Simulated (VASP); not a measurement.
# CuPd (R-3m) in VASP: further runs

CuPd is run at these levels: PBEsol; tasks: single point.

All numbers are computed with VASP 6.6.1; they aren't measurements. Logs are shortened: lines on timing, memory, paths and dates and some standing lists are left out, and cuts for length are marked.

## 1. The cell of the first run

The structure is trigonal, space group R-3m (No. 166). Conventional cell: a = 2.596 Å, b = 2.596 Å, c = 12.129 Å, α = 90.00°, β = 90.00°, γ = 120.00°. Cu (site symmetry -3m) has 6 Pd at 2.52 Å and 6 Cu at 2.60 Å within 3.3 Å. Pd (site symmetry -3m) has 6 Cu at 2.52 Å and 6 Pd at 2.60 Å within 3.3 Å.

## 2. Single point, PBEsol

INCAR reads:

```
SYSTEM = CuPd
  PREC = Accurate
  ENCUT = 600
  EDIFF = 1E-6
  ISMEAR = -1
  SIGMA = 0.1
  LREAL = .FALSE.
  LASPH = .TRUE.
  NELM = 120
  ALGO = Normal
  ISIF = 2
  LWAVE = .FALSE.
  LCHARG = .FALSE.
  GGA = PS
  NBANDS = 18
  GGA_COMPAT = .FALSE.
```

KPOINTS reads:

```
Automatic mesh
0
G
  12 12 12
  0 0 0
```

POSCAR reads:

```
CuPd
1.0
    1.2980694271      0.7494403541      4.0429569526
   -1.2980694271      0.7494403541      4.0429569526
    0.0000000000     -1.4988807082      4.0429569526
Cu Pd
1 1
Direct
    0.0000000000      0.0000000000      0.0000000000
    0.5000000000      0.5000000000      0.5000000000
```

Potentials or basis: VASP PAW PBE potentials, release 64 (Cu, Pd).

Command:

```
$ cat potpaw_PBE.64/Cu/POTCAR potpaw_PBE.64/Pd/POTCAR > POTCAR
$ mpirun -np 1 vasp_std > vasp.out
```

OUTCAR:

```text
SYSTEM = CuPd
   PREC = Accurate
   ENCUT = 600
   EDIFF = 1E-6
   ISMEAR = -1
   LREAL = .FALSE.
   LASPH = .TRUE.
   NELM = 120
   ISIF = 2
   GGA = PS

 ion  position               nearest neighbor table
   1  0.000  0.000  0.000-   2 2.52   2 2.52   2 2.52   2 2.52   2 2.52   2 2.52
   2  0.500  0.500  0.500-   1 2.52   1 2.52   1 2.52   1 2.52   1 2.52   1 2.52

  LATTYP: Found a trigonal (rhomboedric) cell.
 ALAT       =     4.3118610834
 COS(alpha) =     0.8187423617

  Lattice vectors:

 A1 = (   1.2980694271,   0.7494403541,   4.0429569526)
 A2 = (  -1.2980694271,   0.7494403541,   4.0429569526)
 A3 = (   0.0000000000,  -1.4988807082,   4.0429569526)

Analysis of symmetry for initial positions (statically):
=====================================================================
 Subroutine PRICEL returns:
 Original cell was already a primitive cell.

 Routine SETGRP: Setting up the symmetry group for a
 trigonal (rhombohedral) supercell.

 Subroutine GETGRP returns: Found 12 space group operations
 (whereof 12 operations were pure point group operations)
 out of a pool of 12 trial point group operations.

The static configuration has the point symmetry D_3d.

Analysis of symmetry for dynamics (positions and initial velocities):
=====================================================================
 Subroutine PRICEL returns:
 Original cell was already a primitive cell.

 Routine SETGRP: Setting up the symmetry group for a
 trigonal (rhombohedral) supercell.

 Subroutine GETGRP returns: Found 12 space group operations
 (whereof 12 operations were pure point group operations)
 out of a pool of 12 trial point group operations.

The dynamic configuration has the point symmetry D_3d.

 Subroutine INISYM returns: Found 12 space group operations
 (whereof 12 operations are pure point group operations),
 and found     1 'primitive' translations

----------------------------------------------------------------------------------------

                                     Primitive cell

  volume of cell :      23.5986

  direct lattice vectors                    reciprocal lattice vectors
     1.298069427  0.749440354  4.042956953     0.385187410  0.222388167  0.082447906
    -1.298069427  0.749440354  4.042956953    -0.385187410  0.222388167  0.082447906
     0.000000000 -1.498880708  4.042956953     0.000000000 -0.444776334  0.082447906

  length of vectors
     4.311861083  4.311861083  4.311860886     0.452353285  0.452353285  0.452353451

  position of ions in fractional coordinates (direct lattice)
     0.000000000  0.000000000  0.000000000
     0.500000000  0.500000000  0.500000000

  ion indices of the primitive-cell ions
   primitive index   ion index
                 1           1
                 2           2

----------------------------------------------------------------------------------------

 KPOINTS: Automatic mesh

Automatic generation of k-mesh.
 Grid dimensions read from file:
 generate k-points for:   12   12   12

 Generating k-lattice:

  Cartesian coordinates                     Fractional coordinates (reciprocal lattice)
     0.032098951  0.018532347  0.006870659     0.083333333  0.000000000  0.000000000
    -0.032098951  0.018532347  0.006870659     0.000000000  0.083333333  0.000000000
     0.000000000 -0.037064695  0.006870659     0.000000000  0.000000000  0.083333333

  Length of vectors
     0.037696107  0.037696107  0.037696121

  Shift w.r.t. Gamma in fractional coordinates (k-lattice)
     0.000000000  0.000000000  0.000000000

 Subroutine IBZKPT returns following result:
 ===========================================

 Found    189 irreducible k-points:

 Following reciprocal coordinates:
            Coordinates               Weight
  0.000000  0.000000  0.000000      1.000000
  0.083333  0.000000  0.000000      6.000000
  0.166667  0.000000  0.000000      6.000000
  0.250000 -0.000000  0.000000      6.000000
  0.333333 -0.000000  0.000000      6.000000
  0.416667 -0.000000  0.000000      6.000000
[... 16 lines left out ...]
  0.500000  0.166667  0.000000     12.000000
 -0.416667  0.166667  0.000000     12.000000
 [... further k-points ...]
   k-points           NKPTS =    189   k-points in BZ     NKDIM =    189   number of bands    NBANDS=     18
   number of dos      NEDOS =    301   number of ions     NIONS =      2
   total plane-waves  NPLWV =  46656
   dimension x,y,z NGX =    36 NGY =   36 NGZ =   36
   dimension x,y,z NGXF=    72 NGYF=   72 NGZF=   72
   ions per type =               1   1
   NGX,Y,Z   is equivalent  to a cutoff of  13.88, 13.88, 13.88 a.u.
   NGXF,Y,Z  is equivalent  to a cutoff of  27.76, 27.76, 27.76 a.u.
 SYSTEM =  CuPd
   PREC   = accura    normal or accurate (medium, high low for compatibility)
   ISTART =      0    job   : 0-new  1-cont  2-samecut
   ICHARG =      2    charge: 1-file 2-atom 10-const
   ISPIN  =      1    spin polarized calculation?
   LNONCOLLINEAR =      F non collinear calculations
   LSORBIT =      F    spin-orbit coupling
   LASPH  =      T    aspherical Exc in radial PAW
   ENCUT  =  600.0 eV  44.10 Ry    6.64 a.u.   8.61  8.61  8.61*2*pi/ulx,y,z
   NELM   =    120;   NELMIN=  2; NELMDL= -5     # of ELM steps
   EDIFF  = 0.1E-05   stopping-criterion for ELM
   LREAL  =      F    real-space projection
   EDIFFG = 0.1E-04   stopping-criterion for IOM
   NSW    =      0    number of steps for IOM
   IBRION =     -1    ionic relax: 0-MD 1-quasi-New 2-CG
   NFREE  =      0    steps in history (QN), initial steepest desc. (CG)
   ISIF   =      2    stress and relaxation
   ISYM   =      2    0-nonsym 1-usesym 2-fastsym
   POTIM  = 0.5000    time-step for ionic-motion
   TEBEG  =    0.0;   TEEND  =   0.0 temperature during run
   PSTRESS=    0.0 pullay stress
   NELECT =      21.0000    total number of electrons
   NUPDOWN=      -1.0000    fix difference up-down
   EMIN   =  10.00;   EMAX   =-10.00  energy-range for DOS
   EFERMI =   0.00;   METHOD = LEGACY
   ISMEAR =    -1;   SIGMA  =   0.10  broadening in eV -4-tet -1-fermi 0-gaus
   EFERMI_NEDOS =   21; number of points for ismear=-14 and -15
   IALGO  =     38    algorithm
   IMIX   =      4    mixing-type and parameters
     AMIX     =   0.40;   BMIX     =  1.00
     AMIX_MAG =   1.60;   BMIX_MAG =  1.00
  volume/ion in A,a.u.               =      11.80        79.63
  Fermi-wavevector in a.u.,A,eV,Ry     =   1.574658  2.975671 33.736280  2.479547
  Thomas-Fermi vector in A             =   2.675759
   LORBIT       =      0    0 simple, 1 ext, 2 COOP (PROOUT), +10 PAW based schemes
   GGA     = PS    functional components
   LHFCALC =     F    Hartree Fock is set to
   AEXX    =    0.0000 exact exchange contribution
   IVDW    =     0    specifies the selected vdW correction
   LEPSILON=     F    determine dielectric tensor
   LRPA    =     F    only Hartree local field effects (RPA)
 non-spin polarized calculation
  energy-cutoff  :      600.00
  volume of cell :       23.60
 maximum number of plane-waves:       803
   NGX = 17   NGY = 17   NGZ = 17

 number of electron      20.9999996 magnetization

 Free energy of the ion-electron system (eV)
  ---------------------------------------------------
  ext. energy  EPLUGINS =         0.00000000
  ---------------------------------------------------
  free energy    TOTEN  =       -10.27136760 eV

  energy without entropy =      -10.24457419  energy(sigma->0) =      -10.25797090

 E-fermi :  10.5093     XC(G=0): -13.8770

 val. band max:       10.4950440723   @ k =  -0.2500   0.1667   0.1667
 cond. band min:      10.5134628406   @ k =  -0.4167  -0.4167   0.3333
 fundamental gap:      0.0184187684
 Fermi energy:        10.5093217850

 k-point     1 :       0.0000    0.0000    0.0000
  band No.  band energies     occupation
      1       1.3390      2.00000
      2       4.3197      2.00000
      3       6.7685      2.00000
      4       6.7685      2.00000
      5       7.3946      2.00000
      6       7.3946      2.00000
[... 10 lines left out ...]
     17      31.4490      0.00000
     18      35.7177      0.00000

 k-point     2 :       0.0833    0.0000    0.0000
  band No.  band energies     occupation
      1       1.5829      2.00000
      2       4.5043      2.00000
      3       6.6457      2.00000
      4       6.9234      2.00000
      5       7.2772      2.00000
      6       7.4556      2.00000
[... 10 lines left out ...]
     17      30.9386      0.00000
     18      34.0261      0.00000

 k-point     3 :       0.1667    0.0000    0.0000
  band No.  band energies     occupation
      1       2.2767      2.00000
      2       4.9720      2.00000
      3       6.3759      2.00000
      4       6.9011      2.00000
      5       7.3087      2.00000
      6       7.6547      2.00000
[... 10 lines left out ...]
     17      30.2402      0.00000
     18      31.9439      0.00000

 k-point     4 :       0.2500   -0.0000    0.0000
  band No.  band energies     occupation
      1       3.2862      2.00000
      2       5.2675      2.00000
      3       6.2770      2.00000
      4       6.4701      2.00000
      5       7.5079      2.00000
      6       7.6404      2.00000
[... 10 lines left out ...]
     17      29.4689      0.00000
     18      31.8033      0.00000

 k-point     5 :       0.3333   -0.0000    0.0000
  band No.  band energies     occupation
      1       4.2259      2.00000
      2       5.2007      2.00000
      3       5.8504      2.00000
      4       6.8793      2.00000
      5       7.2415      2.00000
      6       7.6052      2.00000
[... 10 lines left out ...]
     17      28.6943      0.00000
     18      30.1339      0.00000

 k-point     6 :       0.4167   -0.0000    0.0000
  band No.  band energies     occupation
      1       4.3961      2.00000
      2       5.2451      2.00000
      3       6.0154      2.00000
      4       6.9293      2.00000
      5       7.1647      2.00000
      6       7.6237      2.00000
[... 307 lines left out ...]
 k-point    21 :       0.3333    0.1667    0.0000
  band No.  band energies     occupation
      1       3.9322      2.00000
      2       5.6603      2.00000
      3       6.0122      2.00000
      4       6.1041      2.00000
      5       7.2502      2.00000
      6       7.3201      2.00000
[... 10 lines left out ...]
     17      28.8244      0.00000
     18      33.2688      0.00000

 k-point    22 :       0.4167    0.1667    0.0000
  band No.  band energies     occupation
      1       4.7813      2.00000
      2       5.5380      2.00000
      3       5.9313      2.00000
      4       6.4097      2.00000
      5       7.0219      2.00000
      6       7.0647      2.00000
[... 10 lines left out ...]
     17      26.3306      0.00000
     18      30.8141      0.00000

 k-point    23 :       0.5000    0.1667    0.0000
  band No.  band energies     occupation
      1       5.1261      2.00000
      2       5.2561      2.00000
      3       6.2934      2.00000
      4       6.5598      2.00000
      5       6.8198      2.00000
      6       7.0902      2.00000
[... 10 lines left out ...]
     17      24.8779      0.00000
     18      28.3336      0.00000

 k-point    24 :      -0.4167    0.1667    0.0000
  band No.  band energies     occupation
      1       5.0698      2.00000
      2       5.2885      2.00000
      3       6.3433      2.00000
      4       6.5215      2.00000
      5       6.9481      2.00000
      6       7.1430      2.00000
[... 10 lines left out ...]
     17      24.9065      0.00000
     18      28.3170      0.00000

 [... further k-points ...]
[... 5 lines left out ...]
  --------------------------------------------------------------------------------------
  -------------------------------------------------------------------------------------
  Total        3.6550999      3.6550962      4.1655020     -0.0000000      0.0000000      0.0000000
  in kB      248.1558255    248.1555745    282.8085677     -0.0000000      0.0000000      0.0000000
  external PRESSURE =     259.7066559 kB  Pullay stress =       0.0000000 kB

 VOLUME and BASIS-vectors are now :
 -----------------------------------------------------------------------------
  energy-cutoff  :      600.00
  volume of cell :       23.60
      direct lattice vectors                 reciprocal lattice vectors
     1.298069427  0.749440354  4.042956953     0.385187410  0.222388167  0.082447906
    -1.298069427  0.749440354  4.042956953    -0.385187410  0.222388167  0.082447906
     0.000000000 -1.498880708  4.042956953     0.000000000 -0.444776334  0.082447906

 POSITION                                       TOTAL-FORCE (eV/Angst)
 -----------------------------------------------------------------------------------
      0.00000      0.00000      0.00000         0.000000      0.000000     -0.000000
      0.00000      0.00000      6.06444         0.000000     -0.000000      0.000000
 -----------------------------------------------------------------------------------
    total drift:                                0.000000      0.000000      0.000000

  FREE ENERGIE OF THE ION-ELECTRON SYSTEM (eV)
  ---------------------------------------------------
  free  energy   TOTEN  =       -10.2713676020 eV

  energy  without entropy=      -10.2445741903  energy(sigma->0) =      -10.25797090
```

Run time: 6.2 min. Hardware: 1 thread of Intel Xeon 8259CL, shared host; peak memory 0.28 GiB.

Results:

- Free energy: -10.2714 eV
- Pressure: 26.0 GPa
- Band gap on the k mesh: zero (an odd number of electrons rules out a gap without spin polarisation)

Stress tensor (GPa, compression positive):
```
24.82  0.00  0.00
 0.00 24.82  0.00
 0.00  0.00 28.28
```

Caveat: the cell stands under pressure; the PAW data sets were made with another functional, which shifts forces and pressure a little.

## 3. Single point, PBEsol

This run uses another cell than the first one, of 12.34 Å³/atom.

INCAR reads:

```
SYSTEM = CuPd
PREC = Accurate
ENCUT = 600
EDIFF = 1E-6
ISMEAR = -1
SIGMA = 0.1
LREAL = .False.
LASPH = .True.
NELM = 120
ALGO = Normal
ISIF = 2
LWAVE = .False.
LCHARG = .True.
GGA = PS
LELF = .True.
LVHAR = .True.
NBANDS = 18
GGA_COMPAT = .False.
```

KPOINTS reads:

```
regular mesh
0
Gamma
  12 12 12
  0 0 0
```

POSCAR reads:

```
CuPd
1.0
    1.3174464545      0.7606276804      4.1033084913
   -1.3174464545      0.7606276804      4.1033084913
    0.0000000000     -1.5212553608      4.1033084913
Cu Pd
1 1
Direct
    0.0000000000      0.0000000000      0.0000000000
    0.5000000000      0.5000000000      0.5000000000
```

Potentials or basis: VASP PAW PBE potentials, release 64 (Cu, Pd).

Command:

```
$ cat potpaw_PBE.64/Cu/POTCAR potpaw_PBE.64/Pd/POTCAR > POTCAR
$ mpirun -np 1 vasp_std > vasp.out
```

Wall time 7.6 min (1 thread of Intel Xeon 8259CL, shared host); peak memory 0.28 GiB.

It converged, with:

```
Free energy            : -10.4017 eV
Pressure               : 12.8 GPa
Band gap on the k mesh : zero (an odd number of electrons rules out a gap without spin polarisation)
```

Stress tensor (GPa, compression positive):
```
11.83  0.00  0.00
 0.00 11.83  0.00
 0.00  0.00 14.67
```

Levels at points of the mesh, in eV from the Fermi level:
```tsv
k point	band 9	band 10	band 11	band 12	band 13	band 14
(0.00, 0.00, 0.00)	-1.76	-0.52	-0.52	0.36	7.03	17.29
(0.50, 0.00, 0.00)	-1.38	0.09	1.57	3.33	7.61	10.11
(0.50, 0.50, 0.00)	-0.37	-0.29	0.12	2.56	5.90	10.07
(0.50, 0.50, 0.50)	-1.93	-1.93	-1.25	-1.25	13.96	16.92
```

Caveat: the cell stands under pressure; the PAW data sets were made with another functional, which shifts forces and pressure a little.

## 4. Single point, PBEsol

This run uses another cell than the first one, of 12.87 Å³/atom.

INCAR reads:

```
SYSTEM = CuPd
  ALGO = Normal
  EDIFF = 1E-6
  ENCUT = 600
  GGA = PS
  GGA_COMPAT = .False.
  ISIF = 2
  ISMEAR = -1
  LASPH = .True.
  LCHARG = .True.
  LELF = .True.
  LREAL = .False.
  LVHAR = .True.
  LWAVE = .False.
  NBANDS = 18
  NELM = 120
  PREC = Accurate
  SIGMA = 0.1
```

KPOINTS reads:

```
k-points
0
Gamma
  12 12 12
  0 0 0
```

POSCAR reads:

```
CuPd
1.0
    1.3362696612      0.7714952584      4.1619351048
   -1.3362696612      0.7714952584      4.1619351048
    0.0000000000     -1.5429905167      4.1619351048
Cu Pd
1 1
Direct
    0.0000000000      0.0000000000      0.0000000000
    0.5000000000      0.5000000000      0.5000000000
```

Command:

```
$ cat potpaw_PBE.64/Cu/POTCAR potpaw_PBE.64/Pd/POTCAR > POTCAR
$ mpirun -np 1 vasp_std > vasp.out
```

Wall time 5.4 min (1 thread of Intel Xeon 8259CL, shared host); peak memory 0.29 GiB.

Results (log left out):

```
Free energy            : -10.4584 eV
Pressure               : 3.7 GPa
Band gap on the k mesh : zero (an odd number of electrons rules out a gap without spin polarisation)
```

Stress tensor (GPa, compression positive):
```
2.95 0.00 0.00
0.00 2.95 0.00
0.00 0.00 5.15
```

Levels at points of the mesh, in eV from the Fermi level:
```
           k point  band 8  band 9  band 10  band 11  band 12  band 13  band 14  band 15
(0.00, 0.00, 0.00)   -1.66   -1.66    -0.50    -0.50     0.46     6.72    17.24    19.88
(0.50, 0.00, 0.00)   -1.85   -1.32     0.07     1.52     3.22     7.41     9.76    13.05
(0.50, 0.50, 0.00)   -0.55   -0.29    -0.24     0.10     2.57     5.62     9.68    12.43
(0.50, 0.50, 0.50)   -2.40   -1.83    -1.83    -1.18    -1.18    13.69    16.41    17.85
```

Caveat: the cell stands under pressure; the PAW data sets were made with another functional, which shifts forces and pressure a little.

## 5. Summary

```tsv
cell	gap on the mesh (eV)	pressure (GPa)
a = 4.312 Å, angles 35.0°, 2 atoms	none	26.0
a = 4.376 Å, angles 35.0°, 2 atoms	none	12.8
a = 4.439 Å, angles 35.0°, 2 atoms	none	3.7
```

Alike in all rows: task single point; level PBEsol; potentials or basis VASP PAW PBE potentials, release 64 (Cu, Pd); no spin polarisation; k mesh 12 × 12 × 12; cutoff (eV) 600; smearing fermi-dirac 0.1 eV.

Caveats: the cell stands under pressure; the PAW data sets were made with another functional, which shifts forces and pressure a little.

Total energies depend on the potentials used, so only differences within one code and one set of settings carry meaning.
